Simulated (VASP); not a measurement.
# MnSe (I-4m2) in VASP: further runs

MnSe is run at these levels: r2SCAN; tasks: single point.

Program: VASP 6.6.1. These are calculated values, not measurements. Logs are shortened: lines on timing, memory, paths and dates and some standing lists are left out, and cuts for length are marked.

### Step 1. The cell of the first run

The structure is tetragonal, space group I-4m2 (No. 119). Conventional cell: a = 3.951 Å, b = 3.951 Å, c = 5.354 Å, α = 90.00°, β = 90.00°, γ = 90.00°. Within 3.2 Å of Mn (site symmetry -4m2) lie 4 Se at 2.39 Å. Within 3.2 Å of Se (site symmetry -4m2) lie 4 Mn at 2.39 Å.

### Step 2. Single point, r2SCAN, collinear spin, ferromagnetic start (strain -0.040 along x and y, -0.080 along z)

The input, POSCAR:

```
MnSe
1.0
    0.0000000000      2.7936000000      2.6772000000
    2.7936000000      0.0000000000      2.6772000000
    2.7936000000      2.7936000000      0.0000000000
Mn Se
1 1
Direct
    0.0000000000      0.0000000000      0.0000000000
    0.7500000000      0.7500000000      0.7500000000
```

The input, INCAR.step1:

```
ALGO = Normal ; EDIFF = 1E-4
ENCUT = 520 ; GGA = PE
ISMEAR = 0 ; ISPIN = 2
LASPH = True ; LCHARG = False
LMAXMIX = 4 ; LREAL = False
LWAVE = True ; MAGMOM = 4.8 0
NBANDS = 20 ; NELM = 150
PREC = Accurate ; SIGMA = 0.05
```

The input, INCAR.step2:

```
ALGO = Normal ; EDIFF = 1E-7
ENCUT = 520 ; ISIF = 2
ISMEAR = 0 ; ISPIN = 2
ISTART = 1 ; LASPH = True
LCHARG = False ; LMAXMIX = 4
LMIXTAU = True ; LORBIT = 11
LREAL = False ; LWAVE = False
MAGMOM = 4.8 0 ; METAGGA = R2SCAN
NBANDS = 20 ; NELM = 150
PREC = Accurate ; SIGMA = 0.05
```

The input, KPOINTS:

```
k-points
0
Gamma
  10 10 10
```

Potentials or basis: VASP PAW PBE potentials, release 64 (Mn_pv, Se).

Launch:

```
> cat potpaw_PBE.64/Mn_pv/POTCAR potpaw_PBE.64/Se/POTCAR > POTCAR
> cp INCAR.step1 INCAR
> mpirun -np 1 vasp_std > vasp.out
> cp INCAR.step2 INCAR
> mpirun -np 1 vasp_std > vasp.out
```

OUTCAR:

```text
EDIFF = 1E-7
   ENCUT = 520
   ISIF = 2
   ISMEAR = 0
   ISPIN = 2
   ISTART = 1
   LASPH = True
   LORBIT = 11
   LREAL = False
   METAGGA = R2SCAN
   NELM = 150
   PREC = Accurate

 ion  position               nearest neighbor table
   1  0.000  0.000  0.000-   2 2.39   2 2.39   2 2.39   2 2.39
   2  0.750  0.750  0.750-   1 2.39   1 2.39   1 2.39   1 2.39

  LATTYP: Found a body centered tetragonal cell.
 ALAT       =     3.9507470078
 C/A-ratio  =     1.3552879973

  Lattice vectors:

 A1 = (   0.0000000000,  -2.7936000000,  -2.6772000000)
 A2 = (   0.0000000000,   2.7936000000,  -2.6772000000)
 A3 = (   2.7936000000,   0.0000000000,   2.6772000000)

Analysis of symmetry for initial positions (statically):
=====================================================================
 Subroutine PRICEL returns:
 Original cell was already a primitive cell.

 Routine SETGRP: Setting up the symmetry group for a
 body centered tetragonal supercell.

 Subroutine GETGRP returns: Found  8 space group operations
 (whereof  8 operations were pure point group operations)
 out of a pool of 16 trial point group operations.

The static configuration has the point symmetry D_2d.

Analysis of symmetry for dynamics (positions and initial velocities):
=====================================================================
 Subroutine PRICEL returns:
 Original cell was already a primitive cell.

 Routine SETGRP: Setting up the symmetry group for a
 body centered tetragonal supercell.

 Subroutine GETGRP returns: Found  8 space group operations
 (whereof  8 operations were pure point group operations)
 out of a pool of 16 trial point group operations.

The dynamic configuration has the point symmetry D_2d.

Analysis of structural, dynamic, and magnetic symmetry:
=====================================================================
 Subroutine PRICEL returns:
 Original cell was already a primitive cell.

 Routine SETGRP: Setting up the symmetry group for a
 body centered tetragonal supercell.

 Subroutine GETGRP returns: Found  8 space group operations
 (whereof  8 operations were pure point group operations)
 out of a pool of 16 trial point group operations.

The overall configuration has the point symmetry D_2d.

 Subroutine INISYM returns: Found  8 space group operations
 (whereof  8 operations are pure point group operations),
 and found     1 'primitive' translations

----------------------------------------------------------------------------------------

                                     Primitive cell

  volume of cell :      41.7868

  direct lattice vectors                    reciprocal lattice vectors
     0.000000000  2.793600000  2.677200000    -0.178980527  0.178980527  0.186762289
     2.793600000  0.000000000  2.677200000     0.178980527 -0.178980527  0.186762289
     2.793600000  2.793600000  0.000000000     0.178980527  0.178980527 -0.186762289

  length of vectors
     3.869315288  3.869315288  3.950747008     0.314560345  0.314560345  0.314560345

  position of ions in fractional coordinates (direct lattice)
     0.000000000  0.000000000  0.000000000
     0.750000000  0.750000000  0.750000000

  ion indices of the primitive-cell ions
   primitive index   ion index
                 1           1
                 2           2

----------------------------------------------------------------------------------------

 KPOINTS: k-points

Automatic generation of k-mesh.
 Grid dimensions read from file:
 generate k-points for:   10   10   10

 Generating k-lattice:

  Cartesian coordinates                     Fractional coordinates (reciprocal lattice)
    -0.017898053  0.017898053  0.018676229     0.100000000 -0.000000000  0.000000000
     0.017898053 -0.017898053  0.018676229    -0.000000000  0.100000000  0.000000000
     0.017898053  0.017898053 -0.018676229     0.000000000  0.000000000  0.100000000

  Length of vectors
     0.031456034  0.031456034  0.031456034

  Shift w.r.t. Gamma in fractional coordinates (k-lattice)
     0.000000000  0.000000000  0.000000000

 Subroutine IBZKPT returns following result:
 ===========================================

 Found    102 irreducible k-points:

 Following reciprocal coordinates:
            Coordinates               Weight
  0.000000  0.000000  0.000000      1.000000
  0.100000 -0.000000  0.000000      8.000000
  0.200000 -0.000000  0.000000      8.000000
  0.300000  0.000000  0.000000      8.000000
  0.400000 -0.000000  0.000000      8.000000
  0.500000  0.000000  0.000000      4.000000
[... 16 lines left out ...]
  0.300000  0.300000  0.000000      2.000000
  0.400000  0.300000  0.000000      8.000000
 [... further k-points ...]
   k-points           NKPTS =    102   k-points in BZ     NKDIM =    102   number of bands    NBANDS=     20
   number of dos      NEDOS =    301   number of ions     NIONS =      2
   total plane-waves  NPLWV =  27000
   dimension x,y,z NGX =    30 NGY =   30 NGZ =   30
   dimension x,y,z NGXF=    60 NGYF=   60 NGZF=   60
   ions per type =               1   1
   NGX,Y,Z   is equivalent  to a cutoff of  12.89, 12.89, 12.62 a.u.
   NGXF,Y,Z  is equivalent  to a cutoff of  25.78, 25.78, 25.25 a.u.
 SYSTEM =  unknown system
   PREC   = accura    normal or accurate (medium, high low for compatibility)
   ISTART =      1    job   : 0-new  1-cont  2-samecut
   ICHARG =      0    charge: 1-file 2-atom 10-const
   ISPIN  =      2    spin polarized calculation?
   LNONCOLLINEAR =      F non collinear calculations
   LSORBIT =      F    spin-orbit coupling
   LASPH  =      T    aspherical Exc in radial PAW
   ENCUT  =  520.0 eV  38.22 Ry    6.18 a.u.   7.19  7.19  7.35*2*pi/ulx,y,z
   NELM   =    150;   NELMIN=  2; NELMDL=  0     # of ELM steps
   EDIFF  = 0.1E-06   stopping-criterion for ELM
   LREAL  =      F    real-space projection
   EDIFFG = 0.1E-05   stopping-criterion for IOM
   NSW    =      0    number of steps for IOM
   IBRION =     -1    ionic relax: 0-MD 1-quasi-New 2-CG
   NFREE  =      0    steps in history (QN), initial steepest desc. (CG)
   ISIF   =      2    stress and relaxation
   ISYM   =      2    0-nonsym 1-usesym 2-fastsym
   POTIM  = 0.5000    time-step for ionic-motion
   TEBEG  =    0.0;   TEEND  =   0.0 temperature during run
   PSTRESS=    0.0 pullay stress
   NELECT =      19.0000    total number of electrons
   NUPDOWN=      -1.0000    fix difference up-down
   EMIN   =  10.00;   EMAX   =-10.00  energy-range for DOS
   EFERMI =   0.00;   METHOD = LEGACY
   ISMEAR =     0;   SIGMA  =   0.05  broadening in eV -4-tet -1-fermi 0-gaus
   EFERMI_NEDOS =   21; number of points for ismear=-14 and -15
   IALGO  =     38    algorithm
   IMIX   =      4    mixing-type and parameters
     AMIX     =   0.40;   BMIX     =  1.00
     AMIX_MAG =   1.60;   BMIX_MAG =  1.00
  volume/ion in A,a.u.               =      20.89       141.00
  Fermi-wavevector in a.u.,A,eV,Ry     =   1.258866  2.378912 21.561757  1.584744
  Thomas-Fermi vector in A             =   2.392455
   LORBIT       =     11    0 simple, 1 ext, 2 COOP (PROOUT), +10 PAW based schemes
   METAGGA = R2SCAN    functional components
   LHFCALC =     F    Hartree Fock is set to
   AEXX    =    0.0000 exact exchange contribution
   IVDW    =     0    specifies the selected vdW correction
   LEPSILON=     F    determine dielectric tensor
   LRPA    =     F    only Hartree local field effects (RPA)
 spin polarized calculation
 Gauss-broadening in eV      SIGMA  =   0.05
  energy-cutoff  :      520.00
  volume of cell :       41.79
 maximum number of plane-waves:      1142
 NGX is ok and might be reduce to    30
   NGX = 15   NGY = 15   NGZ = 15

 number of electron      19.0000005 magnetization       4.8660025

 Free energy of the ion-electron system (eV)
  ---------------------------------------------------
  ext. energy  EPLUGINS =         0.00000000
  ---------------------------------------------------
  free energy    TOTEN  =       -30.39585659 eV

  energy without entropy =      -30.39476862  energy(sigma->0) =      -30.39531261

 E-fermi :   5.3287     XC(G=0): -10.4586

 val. band max:        5.3161703837   @ k =  -0.4000   0.0000   0.4000
 cond. band min:       5.3308375818   @ k =  -0.4000   0.4000   0.0000
 fundamental gap:      0.0146671981
 Fermi energy:         5.3287228470

 spin component 1

 k-point     1 :       0.0000    0.0000    0.0000
  band No.  band energies     occupation
      1     -48.0181      1.00000
      2     -48.0058      1.00000
      3     -48.0057      1.00000
      4     -10.2333      1.00000
      5      -0.4840      1.00000
      6      -0.4840      1.00000
[... 12 lines left out ...]
     19      17.2547      0.00000
     20      17.6022      0.00000
[... 507 lines left out ...]
 k-point    24 :       0.4000    0.3000    0.0000
  band No.  band energies     occupation
      1     -48.0224      1.00000
      2     -48.0079      1.00000
      3     -48.0076      1.00000
      4      -9.2705      1.00000
      5      -1.3684      1.00000
      6      -0.0504      1.00000
[... 12 lines left out ...]
     19      20.8454      0.00000
     20      22.0788      0.00000

 [... further k-points ...]

 spin component 2

 k-point     1 :       0.0000    0.0000    0.0000
  band No.  band energies     occupation
      1     -42.0693      1.00000
      2     -42.0651      1.00000
      3     -42.0650      1.00000
      4      -9.9164      1.00000
      5       1.6235      1.00000
      6       1.6235      1.00000
[... 12 lines left out ...]
     19      18.5337      0.00000
     20      18.7921      0.00000
[... 507 lines left out ...]
 k-point    24 :       0.4000    0.3000    0.0000
  band No.  band energies     occupation
      1     -42.0765      1.00000
      2     -42.0683      1.00000
      3     -42.0679      1.00000
      4      -8.9887      1.00000
      5      -0.2092      1.00000
      6       1.3191      1.00000
[... 12 lines left out ...]
     19      21.8851      0.00000
     20      23.0584      0.00000

 [... further k-points ...]
[... 5 lines left out ...]
  --------------------------------------------------------------------------------------
  -------------------------------------------------------------------------------------
  Total        4.5917171      4.5917171      4.5013505      0.0000000      0.0000000      0.0000000
  in kB      176.0542245    176.0542245    172.5894155      0.0000000      0.0000000      0.0000000
  external PRESSURE =     174.8992882 kB  Pullay stress =       0.0000000 kB

 VOLUME and BASIS-vectors are now :
 -----------------------------------------------------------------------------
  energy-cutoff  :      520.00
  volume of cell :       41.79
      direct lattice vectors                 reciprocal lattice vectors
     0.000000000  2.793600000  2.677200000    -0.178980527  0.178980527  0.186762289
     2.793600000  0.000000000  2.677200000     0.178980527 -0.178980527  0.186762289
     2.793600000  2.793600000  0.000000000     0.178980527  0.178980527 -0.186762289

 POSITION                                       TOTAL-FORCE (eV/Angst)
 -----------------------------------------------------------------------------------
      0.00000      0.00000      0.00000        -0.000000     -0.000000     -0.000000
      4.19040      4.19040      4.01580         0.000000      0.000000      0.000000
 -----------------------------------------------------------------------------------
    total drift:                               -0.000001     -0.000001     -0.000026

  FREE ENERGIE OF THE ION-ELECTRON SYSTEM (eV)
  ---------------------------------------------------
  free  energy   TOTEN  =       -30.3958565946 eV

  energy  without entropy=      -30.3947686214  energy(sigma->0) =      -30.39531261

 total charge

# of ion       s       p       d       tot
------------------------------------------
    1        0.321   6.281   4.944  11.546
    2        1.431   2.617   0.049   4.097
--------------------------------------------------
tot          1.752   8.898   4.993  15.642

 magnetization (x)

# of ion       s       p       d       tot
------------------------------------------
    1        0.056   0.087   4.189   4.331
    2        0.012   0.048   0.033   0.092
--------------------------------------------------
tot          0.068   0.134   4.221   4.423
```

Wall time 13 min (1 thread of Oxide Virtual Turin-like, shared host); peak memory 0.26 GiB.

Results:

```yaml
Free_energy: -30.3959 eV
Pressure: 17.5 GPa
Net_moment: 4.87 μB per cell
Site_moments: Mn +4.33; Se +0.09 μB
Valence_electrons_inside_the_program's_atomic_spheres: Mn 11.55; Se 4.10
```

Stress tensor (GPa, compression positive):
```
17.61  0.00  0.00
 0.00 17.61  0.00
 0.00  0.00 17.26
```

Caveat: the cell differs from its parent crystal (strain -0.040 along x and y, -0.080 along z); the PAW data sets were made with another functional, which shifts forces and pressure a little; a cell with one magnetic atom can't hold antiferromagnetic order, which such compounds often take; semilocal functionals often make such compounds metallic where correlation or magnetic order opens a gap, which also shifts bond lengths.

(Part 1 of 2 ends here.)
